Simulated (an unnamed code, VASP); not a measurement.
## Al2P3H3O9 (P6_3/m) in two plane-wave programs

One calculation is typed for both programs; each brings its own data sets. How far apart do they land? Of the first pair: The structure shown is the start of the unnamed-code relaxation below; VASP solves that cell, so the two are compared at the walk's first step.

Program: the unnamed code. Level of theory: plane waves, with VASP 6.6.1 beside it; PBEsol. Results are calculated unless marked as measured.

### 1. The structure

The structure is hexagonal, space group P6_3/m (No. 176). Conventional cell: a = 7.983 Å, b = 7.983 Å, c = 7.182 Å, α = 90.00°, β = 90.00°, γ = 120.00°. Nearest to Al lie 6 O at 1.84 to 1.99 Å. Nearest to H lie 1 P at 1.40 Å. P has 1 H at 1.40 Å and 3 O at 1.52 to 1.56 Å nearest. Nearest to O lie 1 P at 1.56 Å and 2 Al at 1.99 Å. Nearest to O lie 1 P at 1.52 Å and 1 Al at 1.84 Å. Farther neighbours and most contacts between anions are not listed.

### 2. The unnamed code: relaxation, PBEsol

The unnamed code runs on its default PAW (the set named soft_2) files.

The two programs are compared at the cell with which this relaxation starts, whose forces are those of its first step.

File input.yaml:

```yaml
crystal:
  lattice:
    - [7.9827004, 0.0, 0.0]
    - [-3.9913502, 6.9132214, 0.0]
    - [0.0, 0.0, 7.18166]
  atoms:
    - { symbol: Al, position: [0.66666667, 0.33333333, 0.445378] }
    - { symbol: Al, position: [0.33333333, 0.66666667, 0.945378] }
    - { symbol: Al, position: [0.33333333, 0.66666667, 0.554622] }
    - { symbol: Al, position: [0.66666667, 0.33333333, 0.054622] }
    - { symbol: H, position: [0.83543001, 0.01230801, 0.25] }
    - { symbol: H, position: [0.823122, 0.83543001, 0.75] }
    - { symbol: H, position: [0.01230801, 0.176878, 0.75] }
    - { symbol: H, position: [0.98769199, 0.823122, 0.25] }
    - { symbol: H, position: [0.176878, 0.16456999, 0.25] }
    - { symbol: H, position: [0.16456999, 0.98769199, 0.75] }
    - { symbol: P, position: [0.04936601, 0.68657401, 0.25] }
    - { symbol: P, position: [0.68657401, 0.637208, 0.75] }
    - { symbol: P, position: [0.637208, 0.95063399, 0.25] }
    - { symbol: P, position: [0.362792, 0.04936601, 0.75] }
    - { symbol: P, position: [0.95063399, 0.31342599, 0.75] }
    - { symbol: P, position: [0.31342599, 0.362792, 0.25] }
    - { symbol: O, position: [0.51674201, 0.37850401, 0.25] }
    - { symbol: O, position: [0.138238, 0.51674201, 0.75] }
    - { symbol: O, position: [0.37850401, 0.861762, 0.75] }
    - { symbol: O, position: [0.62149599, 0.138238, 0.25] }
    - { symbol: O, position: [0.71863301, 0.55471201, 0.571291] }
    - { symbol: O, position: [0.163921, 0.71863301, 0.071291] }
    - { symbol: O, position: [0.55471201, 0.836079, 0.071291] }
    - { symbol: O, position: [0.44528799, 0.163921, 0.571291] }
    - { symbol: O, position: [0.836079, 0.28136699, 0.571291] }
    - { symbol: O, position: [0.28136699, 0.44528799, 0.071291] }
    - { symbol: O, position: [0.28136699, 0.44528799, 0.428709] }
    - { symbol: O, position: [0.836079, 0.28136699, 0.928709] }
    - { symbol: O, position: [0.44528799, 0.163921, 0.928709] }
    - { symbol: O, position: [0.55471201, 0.836079, 0.428709] }
    - { symbol: O, position: [0.163921, 0.71863301, 0.428709] }
    - { symbol: O, position: [0.71863301, 0.55471201, 0.928709] }
    - { symbol: O, position: [0.48325799, 0.62149599, 0.75] }
    - { symbol: O, position: [0.861762, 0.48325799, 0.25] }
basis:
  ecutwfc: 420
  xc_grid: 2
hamiltonian:
  xc: pbesol
kpoints:
  mp_grid: { grid: [4, 4, 4] }
scf:
  occupations: { method: fermi_dirac, width: 0.01 }
  max_iter: 150
output:
  forces: true
  stress: true
relax:
  f_tol: 0.01
  max_steps: 60
  cell: {}
checkpoint:
  write: "../pbesol.run"
  compress: false
  write_wavefunctions: false
  write_every: 100000
```

Started as:

```
dft run input.yaml --threads 4 --pin off --max-ram 6594MiB --backend cpu --events-out ev --progress --plain --runs-dir out
```

Numbers of over 12 decimals in the logs are rounded to 6 here.

The log of the run:

```text
Engine: dft, x86_64-unknown-linux-gnu
Pseudopotentials: kind: paw
Pseudopotential: Al, paw, valence charge 3, recommended cutoff 420 eV (normal), Al.paw
Pseudopotential: H, paw, valence charge 1, recommended cutoff 420 eV (normal), H.paw
Pseudopotential: P, paw, valence charge 5, recommended cutoff 420 eV (normal), P.paw
Pseudopotential: O, paw, valence charge 6, recommended cutoff 420 eV (normal), O.paw
Functional definition: PBEsol
  exchange = pbesol_x
  correlation = pbesol_c
Crystal: 34 atoms, lattice volume = 396.328 Å³
Basis set: ecut = 420 eV, 7747 PW (Γ), exchange–correlation on 108×108×100 points (8 copies of the dense FFT grid, shifted against one another)
Bands: 112, of which v1, the nominal top of the filled ones, is band 78 counted from 1 (77 counted from 0)
Symmetry: 12 space group operations
Space group: P63/m (ITA 176), of the structure as read, at distance tolerance 7.3e-5 Å
k-points: 12 of 64
Non-local potential: Al, projectors of the file, l = 0: 2, l = 1: 2, l = 2: 1
Non-local potential: H, projectors of the file, l = 0: 2, l = 1: 1
Non-local potential: P, projectors of the file, l = 0: 2, l = 1: 2, l = 2: 2
Non-local potential: O, projectors of the file, l = 0: 2, l = 1: 2, l = 2: 1
PAW form: soft (Blöchl's): semilocal exchange-correlation on the pseudo side does not see the compensation charge
PAW frozen core: Al, regenerated for the run's functional, and the local potential with it (the file was generated under x = pbe(κ = 0.804, μ = 0.219515), c = pbe(β = 0.066725))
PAW frozen core: P, regenerated for the run's functional, and the local potential with it (the file was generated under x = pbe(κ = 0.804, μ = 0.219515), c = pbe(β = 0.066725))
PAW frozen core: O, regenerated for the run's functional, and the local potential with it (the file was generated under x = pbe(κ = 0.804, μ = 0.219515), c = pbe(β = 0.066725))
PAW one-centre angular grid: Al, 110 points (default); XC on 64 Gauss nodes
PAW one-centre angular grid: H, 110 points (default); XC on 64 Gauss nodes
PAW one-centre angular grid: P, 110 points (default); XC on 64 Gauss nodes
PAW one-centre angular grid: O, 110 points (default); XC on 64 Gauss nodes
Initial density: superposition of atomic densities (neutral atoms: chi_scale 0, normalization atom), corrected by the library's trained network
Initial wavefunctions: pseudopotential atomic-orbital guess
Functional: x = pbesol(κ = 0.804, μ = 0.123457), c = pbesol(β = 0.046)
SCF iter   1: F=—  HF=-16752.774091 eV  |F-HF|=—  |Δ(HF+E_count)|=         —  Δρ=1.07e-2  dr2=3.31e-1  ethr=1.77e-3  ⟨swp⟩=7.2  Hψ=7148  notcnv=0  defer=203
preconditioner: auto → Resta (q_TF=auto, 2.336 Å⁻¹)  ε∞=3.1  [insulator: Δε(μ)=6.209 eV  Ē_g=16.179 eV  σ=0.010 eV  W_gap=1.00  n_scr=70 (ndim 8)  ℏωp=23.3 eV  f_vac=0.135  D(μ)=0.00/eV (n_scr^D=0)  ε∞_Penn≈3.1]
SCF iter   2: F=—  HF=-16752.684295 eV  |F-HF|=—  |Δ(HF+E_count)|=   8.98e-2  Δρ=2.31e-3  dr2=2.07e-2  ethr=2.12e-4  ⟨swp⟩=3.0  Hψ=2368  notcnv=0  defer=326
SCF iter   3: F=—  HF=-16752.682283 eV  |F-HF|=—  |Δ(HF+E_count)|=   2.01e-3  Δρ=1.07e-3  dr2=5.14e-3  ethr=1.33e-5  ⟨swp⟩=3.0  Hψ=1733  notcnv=0  defer=326
SCF iter   4: F=—  HF=-16752.682800 eV  |F-HF|=—  |Δ(HF+E_count)|=   5.17e-4  Δρ=2.34e-4  dr2=2.10e-4  ethr=3.29e-6  ⟨swp⟩=3.0  Hψ=1853  notcnv=0  defer=326
SCF iter   5: F=—  HF=-16752.683086 eV  |F-HF|=—  |Δ(HF+E_count)|=   2.86e-4  Δρ=1.63e-4  dr2=8.76e-5  ethr=1.35e-7  ⟨swp⟩=2.3  Hψ=2125  notcnv=0  defer=326
SCF iter   6: F=—  HF=-16752.683337 eV  |F-HF|=—  |Δ(HF+E_count)|=   2.50e-4  Δρ=4.83e-5  dr2=8.83e-6  ethr=5.61e-8  ⟨swp⟩=2.0  Hψ=1846  notcnv=0  defer=326
SCF iter   7: F=—  HF=-16752.683346 eV  |F-HF|=—  |Δ(HF+E_count)|=   9.88e-6  Δρ=1.05e-5  dr2=6.94e-7  ethr=5.66e-9  ⟨swp⟩=2.0  Hψ=1776  notcnv=0  defer=326
SCF iter   8: F=-16752.683348 eV  HF=-16752.683348 eV  |F-HF|=8.41e-8  |Δ(HF+E_count)|=   1.63e-6  Δρ=3.09e-6  dr2=4.66e-8  ethr=6.41e-11  ⟨swp⟩=5.3  Hψ=4564  notcnv=0
SCF 1 converged in 8 iterations: F = -16752.683348 eV  dr2 = 4.66e-8
  greatest PAW one-centre occupation: 0.864 electrons in one spin orbital (limit 2), on the O atom at site 31 (counted from 0), in its partial waves of l = 0
relax step   1: F+E_penalty+E_count = -16752.68334817 eV  Δ(F+E_penalty+E_count) = +0.000e0 eV  max|allowed force component| = 2.720e-1 eV/Å  Δτ_max = 0.0000 Å  P = -2.053 GPa  Ω = 396.328 Å³  (8 SCF iters, dr2 threshold 1.00e-7 eV, accepted)
[...]
relax step  10: F+E_penalty+E_count = -16752.75171067 eV  Δ(F+E_penalty+E_count) = -1.422e-4 eV  max|allowed force component| = 5.037e-3 eV/Å  Δτ_max = 0.0017 Å  P = +0.017 GPa  Ω = 385.706 Å³  energy of the carried Pulay correction = +7.338e-3 eV  (5 SCF iters, dr2 threshold 2.36e-8 eV, accepted)
[...]
relax step  11: F+E_penalty+E_count = -16752.74400784 eV  Δ(F+E_penalty+E_count) = +7.703e-3 eV  max|allowed force component| = 5.105e-3 eV/Å  Δτ_max = 0.0000 Å  P = -0.001 GPa  Ω = 385.706 Å³  stress off target by 1.65e-2 GPa  SCF on the basis re-selected at this cell (its energy is not comparable with the rows above)  (5 SCF iters)
basis re-selected at this cell: Δ(F+E_penalty+E_count) = +7.703e-3 eV, ΔP = -0.018 GPa vs the last step (what re-selecting the basis moved, of the pressure what is left beyond the Pulay correction that the steps carried, after the strain that the cell walked since its last selection, with what the two solves' SCF thresholds leave and, on support functions, any second-order correction that the steps lacked; it is no m [...]
SCF converged after 5 iterations
Free energy (F): -16752.744008 eV
Harris-Foulkes:  -16752.744008 eV  (|F-HF|=6.18e-11)
Internal energy: -16752.744008 eV  (E = F + TS)
E sigma→0 (E₀):  -16752.744008 eV
Fermi energy:    5.510653 eV
--- Per-component energies (eV) ---
  E_band       = -686.076427
  E_kinetic    = 3849.633934
  E_local      = -10842.183939  (includes V_loc(G=0)·N_el)
  E_nonlocal   = 1105.160301
  E_hartree    = 4089.023692
  E_xc         = -1904.558031
  E_vxc        = -2254.031899  (∫ρ·V_xc dr)
  E_paw        = -7901.881595  (= ΣΔE_a)
  E_vpaw       = -722.740346  (= ΣTr[D̂ρ^β])
  E_aug_tail   = 0.037826  (compensation charges beyond the density's cutoff)
  E_ewald      = -5148.964511
  E_core_change = 0.988315  (= ΣΔE_core)
  E_smearing   = -0.000000  (= −TS)
  E_closure    = 0.000000  (closes the sum)
  Σ components = -16752.744008   (vs F -16752.744008, Δ=0.00e0)
--- Forces (eV/Å), atoms counted from 1 ---
  atom   1  Al    -0.00000000    -0.00000000     0.00503183
  atom   2  Al     0.00000000    -0.00000000     0.00503183
  atom   3  Al     0.00000000     0.00000000    -0.00503183
  atom   4  Al    -0.00000000    -0.00000000    -0.00503183
  atom   5  H      0.00114207     0.00010011    -0.00000000
  atom   6  H      0.00048433     0.00103912    -0.00000000
  atom   7  H      0.00065774    -0.00093900    -0.00000000
  atom   8  H     -0.00065774     0.00093900     0.00000000
  atom   9  H     -0.00048433    -0.00103912     0.00000000
  atom  10  H     -0.00114207    -0.00010011     0.00000000
  atom  11  P     -0.00353873    -0.00385152     0.00000000
  atom  12  P     -0.00510488     0.00113887     0.00000000
  atom  13  P     -0.00156615     0.00499039     0.00000000
  atom  14  P      0.00156615    -0.00499039    -0.00000000
  atom  15  P      0.00353873     0.00385152    -0.00000000
  atom  16  P      0.00510488    -0.00113887    -0.00000000
  atom  17  O     -0.00375558     0.00023902     0.00000000
  atom  18  O     -0.00208479    -0.00313291     0.00000000
  atom  19  O     -0.00167079     0.00337194    -0.00000000
  atom  20  O      0.00167079    -0.00337194     0.00000000
  atom  21  O      0.00106569     0.00183186    -0.00162906
  atom  22  O     -0.00105359     0.00183884    -0.00162906
  atom  23  O      0.00211928    -0.00000698    -0.00162906
  atom  24  O     -0.00211928     0.00000698    -0.00162906
  atom  25  O      0.00105359    -0.00183884    -0.00162906
  atom  26  O     -0.00106569    -0.00183186    -0.00162906
  atom  27  O     -0.00106569    -0.00183186     0.00162906
  atom  28  O      0.00105359    -0.00183884     0.00162906
  atom  29  O     -0.00211928     0.00000698     0.00162906
  atom  30  O      0.00211928    -0.00000698     0.00162906
  atom  31  O     -0.00105359     0.00183884     0.00162906
  atom  32  O      0.00106569     0.00183186     0.00162906
  atom  33  O      0.00375558    -0.00023902    -0.00000000
  atom  34  O      0.00208479     0.00313291    -0.00000000
  max |Σ_I F_I| component: 3.04e-18 eV/Å
--- Stress (GPa, compression-positive) ---
       -0.010259       0.000003      -0.000000
       -0.000003      -0.010259      -0.000000
       -0.000000      -0.000000       0.016492
  P = ⅓ Tr σ = -0.0013 GPa (-0.013 kbar)
--- Relaxed structure (9 steps of the walk, 9 accepted, 2 SCFs on fresh bases) ---
  F+E_penalty+E_count = -16752.74400784 eV   max|allowed force component| = 5.105e-3 eV/Å   (the final SCF, on the basis selected at the relaxed cell)
  cell:  # Å, volume = 385.7061 Å³
    - [7.903824, -2.7592914359773514e-19, 0]
    - [-3.951912, 6.844913, 0]
    - [0, 0, 7.129372]
  atoms:
    - { symbol: Al, position: [0.666667, 0.333333, 0.444560] }
    - { symbol: Al, position: [0.333333, 0.666667, 0.944560] }
    - { symbol: Al, position: [0.333333, 0.666667, 0.555440] }
    - { symbol: Al, position: [0.666667, 0.333333, 0.055440] }
    - { symbol: H, position: [0.839999, 0.014338, 0.25] }
    - { symbol: H, position: [0.825661, 0.839999, 0.75] }
    - { symbol: H, position: [0.014338, 0.174339, 0.75] }
    - { symbol: H, position: [0.985662, 0.825661, 0.25] }
    - { symbol: H, position: [0.174339, 0.160001, 0.25] }
    - { symbol: H, position: [0.160001, 0.985662, 0.75] }
    - { symbol: P, position: [0.049643, 0.688291, 0.25] }
    - { symbol: P, position: [0.688291, 0.638648, 0.75] }
    - { symbol: P, position: [0.638648, 0.950357, 0.25] }
    - { symbol: P, position: [0.361352, 0.049643, 0.75] }
    - { symbol: P, position: [0.950357, 0.311709, 0.75] }
    - { symbol: P, position: [0.311709, 0.361352, 0.25] }
    - { symbol: O, position: [0.517830, 0.380356, 0.25] }
    - { symbol: O, position: [0.137474, 0.517830, 0.75] }
    - { symbol: O, position: [0.380356, 0.862526, 0.75] }
    - { symbol: O, position: [0.619644, 0.137474, 0.25] }
    - { symbol: O, position: [0.721468, 0.556399, 0.570239] }
    - { symbol: O, position: [0.165070, 0.721468, 0.070239] }
    - { symbol: O, position: [0.556399, 0.834930, 0.070239] }
    - { symbol: O, position: [0.443601, 0.165070, 0.570239] }
    - { symbol: O, position: [0.834930, 0.278532, 0.570239] }
    - { symbol: O, position: [0.278532, 0.443601, 0.070239] }
    - { symbol: O, position: [0.278532, 0.443601, 0.429761] }
    - { symbol: O, position: [0.834930, 0.278532, 0.929761] }
    - { symbol: O, position: [0.443601, 0.165070, 0.929761] }
    - { symbol: O, position: [0.556399, 0.834930, 0.429761] }
    - { symbol: O, position: [0.165070, 0.721468, 0.429761] }
    - { symbol: O, position: [0.721468, 0.556399, 0.929761] }
    - { symbol: O, position: [0.482170, 0.619644, 0.75] }
    - { symbol: O, position: [0.862526, 0.482170, 0.25] }
```

Wall time 38 s (4 threads of AMD EPYC 9R45 (Zen 5), shared host); peak memory 1.5 GiB.

### 3. VASP: single point, PBEsol, start cell, pair 1

The same cell, functional, mesh and smearing now go to VASP, with its own data sets.

Lines of VASP's logs that name or quote its potential files are left out.

File INCAR:

```
SYSTEM = Al2P3H3O9
PREC = Accurate
ENCUT = 520
EDIFF = 1E-06
NELM = 120
ISMEAR = -1
SIGMA = 0.01
LREAL = Auto
ALGO = Normal
GGA = PS
NBANDS = 104
LORBIT = 11
LWAVE = .FALSE.
LCHARG = .FALSE.
ISIF = 2
LASPH = .TRUE.
GGA_COMPAT = .FALSE.
EFERMI = MIDGAP
KPAR = 4
```

File POSCAR:

```
Al2P3H3O9
1.0
    7.9827000000      0.0000000000      0.0000000000
   -3.9913500000      6.9132210000      0.0000000000
    0.0000000000      0.0000000000      7.1816600000
Al H P O
4 6 6 18
Direct
    0.6666666666      0.3333333332      0.4453779488
    0.3333333332      0.6666666666      0.9453779488
    0.3333333332      0.6666666666      0.5546220512
    0.6666666666      0.3333333332      0.0546220512
    0.8354300372      0.0123080009      0.2500000000
    0.8231220362      0.8354300372      0.7500000000
    0.0123080009      0.1768779636      0.7500000000
    0.9876919989      0.8231220362      0.2500000000
    0.1768779636      0.1645699626      0.2500000000
    0.1645699626      0.9876919989      0.7500000000
    0.0493659970      0.6865739978      0.2500000000
    0.6865739978      0.6372080008      0.7500000000
    0.6372080008      0.9506340028      0.2500000000
    0.3627919990      0.0493659970      0.7500000000
    0.9506340028      0.3134260020      0.7500000000
    0.3134260020      0.3627919990      0.2500000000
    0.5167420236      0.3785040217      0.2500000000
    0.1382380018      0.5167420236      0.7500000000
    0.3785040217      0.8617619980      0.7500000000
    0.6214959781      0.1382380018      0.2500000000
    0.7186330193      0.5547120370      0.5712910386
    0.1639209822      0.7186330193      0.0712910386
    0.5547120370      0.8360790176      0.0712910386
    0.4452879629      0.1639209822      0.5712910386
    0.8360790176      0.2813669805      0.5712910386
    0.2813669805      0.4452879629      0.0712910386
    0.2813669805      0.4452879629      0.4287089614
    0.8360790176      0.2813669805      0.9287089614
    0.4452879629      0.1639209822      0.9287089614
    0.5547120370      0.8360790176      0.4287089614
    0.1639209822      0.7186330193      0.4287089614
    0.7186330193      0.5547120370      0.9287089614
    0.4832579762      0.6214959781      0.7500000000
    0.8617619980      0.4832579762      0.2500000000
```

File KPOINTS:

```
Automatic mesh
0
Gamma
4 4 4
0 0 0
```

The projector-augmented-wave data sets are Al, H, P and O (PBE family, release 64).

Started as:

```
mpirun -np 4 vasp_std
```

The log of the run:

```text
[banner, memory and clock lines left out]
running    4 mpi-ranks, on    1 nodes
[...]
|                                                                             |
|               ----> ADVICE to this user running VASP <----                  |
|                                                                             |
|     You enforced a specific xc type in the INCAR file but a different       |
|     [... a line on the potential file left out ...]
|     I HOPE YOU KNOW WHAT YOU ARE DOING!                                     |
|                                                                             |

 LDA part: xc-table for (Slater+PW92), standard interpolation
 POSCAR, INCAR and KPOINTS ok, starting setup
[...]
entering main loop
       N       E                     dE             d eps       ncg     rms          rms(c)
DAV:   1     0.956780320925E+03    0.95678E+03   -0.79970E+04  2512   0.138E+03
DAV:   2    -0.179692781715E+03   -0.11365E+04   -0.11027E+04  3072   0.312E+02
DAV:   3    -0.259541493718E+03   -0.79849E+02   -0.79358E+02  2992   0.885E+01
DAV:   4    -0.260814746351E+03   -0.12733E+01   -0.12690E+01  3112   0.118E+01
[...]
DAV:  14    -0.235632572937E+03   -0.47069E-04   -0.33440E-05  2840   0.205E-02    0.137E-02
DAV:  15    -0.235632583466E+03   -0.10530E-04   -0.14956E-05  2792   0.130E-02    0.499E-03
DAV:  16    -0.235632583816E+03   -0.34941E-06   -0.84204E-07  2144   0.424E-03
   1 F= -.23563258E+03 E0= -.23563258E+03  d E =0.000000E+00
```

Hardware: 4 MPI ranks of AMD EPYC 7R43 (Zen 3), shared host.

From OUTCAR (step 3):

```text
  Total       -5.1144945     -5.1144945     -6.7933508     -0.0000001      0.0000000      0.0000000
  in kB      -20.6756042    -20.6756043    -27.4624660     -0.0000003      0.0000000      0.0000000
  external PRESSURE =     -22.9378915 kB  Pullay stress =       0.0000000 kB

 POSITION                                       TOTAL-FORCE (eV/Angst)
 -----------------------------------------------------------------------------------
      3.99135      2.30441      3.19855        -0.000000     -0.000000     -0.023955
     -0.00000      4.60881      6.78938        -0.000000     -0.000000     -0.023955
     -0.00000      4.60881      3.98311        -0.000000     -0.000000      0.023955
      3.99135      2.30441      0.39228        -0.000000     -0.000000      0.023955
      6.61986      0.08509      1.79541         0.117777      0.019569      0.000000
      3.23624      5.77551      5.38624         0.041941      0.111783      0.000000
     -0.60773      1.22280      5.38624         0.075836     -0.092213      0.000000
      4.59908      5.69042      1.79541        -0.075836      0.092213      0.000000
      0.75511      1.13771      1.79541        -0.041941     -0.111783      0.000000
     -2.62851      6.82813      5.38624        -0.117777     -0.019569      0.000000
     -2.34628      4.74644      1.79541         0.167285     -0.174445      0.000000
      2.93739      4.40516      5.38624        -0.067431     -0.232096      0.000000
      1.29233      6.57194      1.79541        -0.234716     -0.057651      0.000000
      2.69902      0.34128      5.38624         0.234716      0.057651      0.000000
[...]
-----------------------------------------------------------------------------------
    total drift:                                0.000008      0.000015     -0.000000

  FREE ENERGIE OF THE ION-ELECTRON SYSTEM (eV)
  ---------------------------------------------------
  free  energy   TOTEN  =      -235.6325838156 eV

  energy  without entropy=     -235.6325838156  energy(sigma->0) =     -235.63258382

[... 3 further parts left out ...]
[key lines of the parts left out:]
E-fermi :   3.8163
```

The run ends at a pressure of -2.29 GPa, with forces up to 0.24 eV/Å.

(Continued in part 2 of 2.)

[Lines on the potential files, build, host, timing and source positions are cut from VASP's logs without a mark.]

[Logs are printed without paths, hosts, clocks, repeated set-up lines and the standing remarks that a program may print on its own settings, such as how far it seeks lower states.]

[Hosts, paths, dates, database ids (printed as entryN), source tags and the programs' standing remarks are cut or masked in the printed files.]

[VASP runs that did not converge can be left out without a line of their own.]
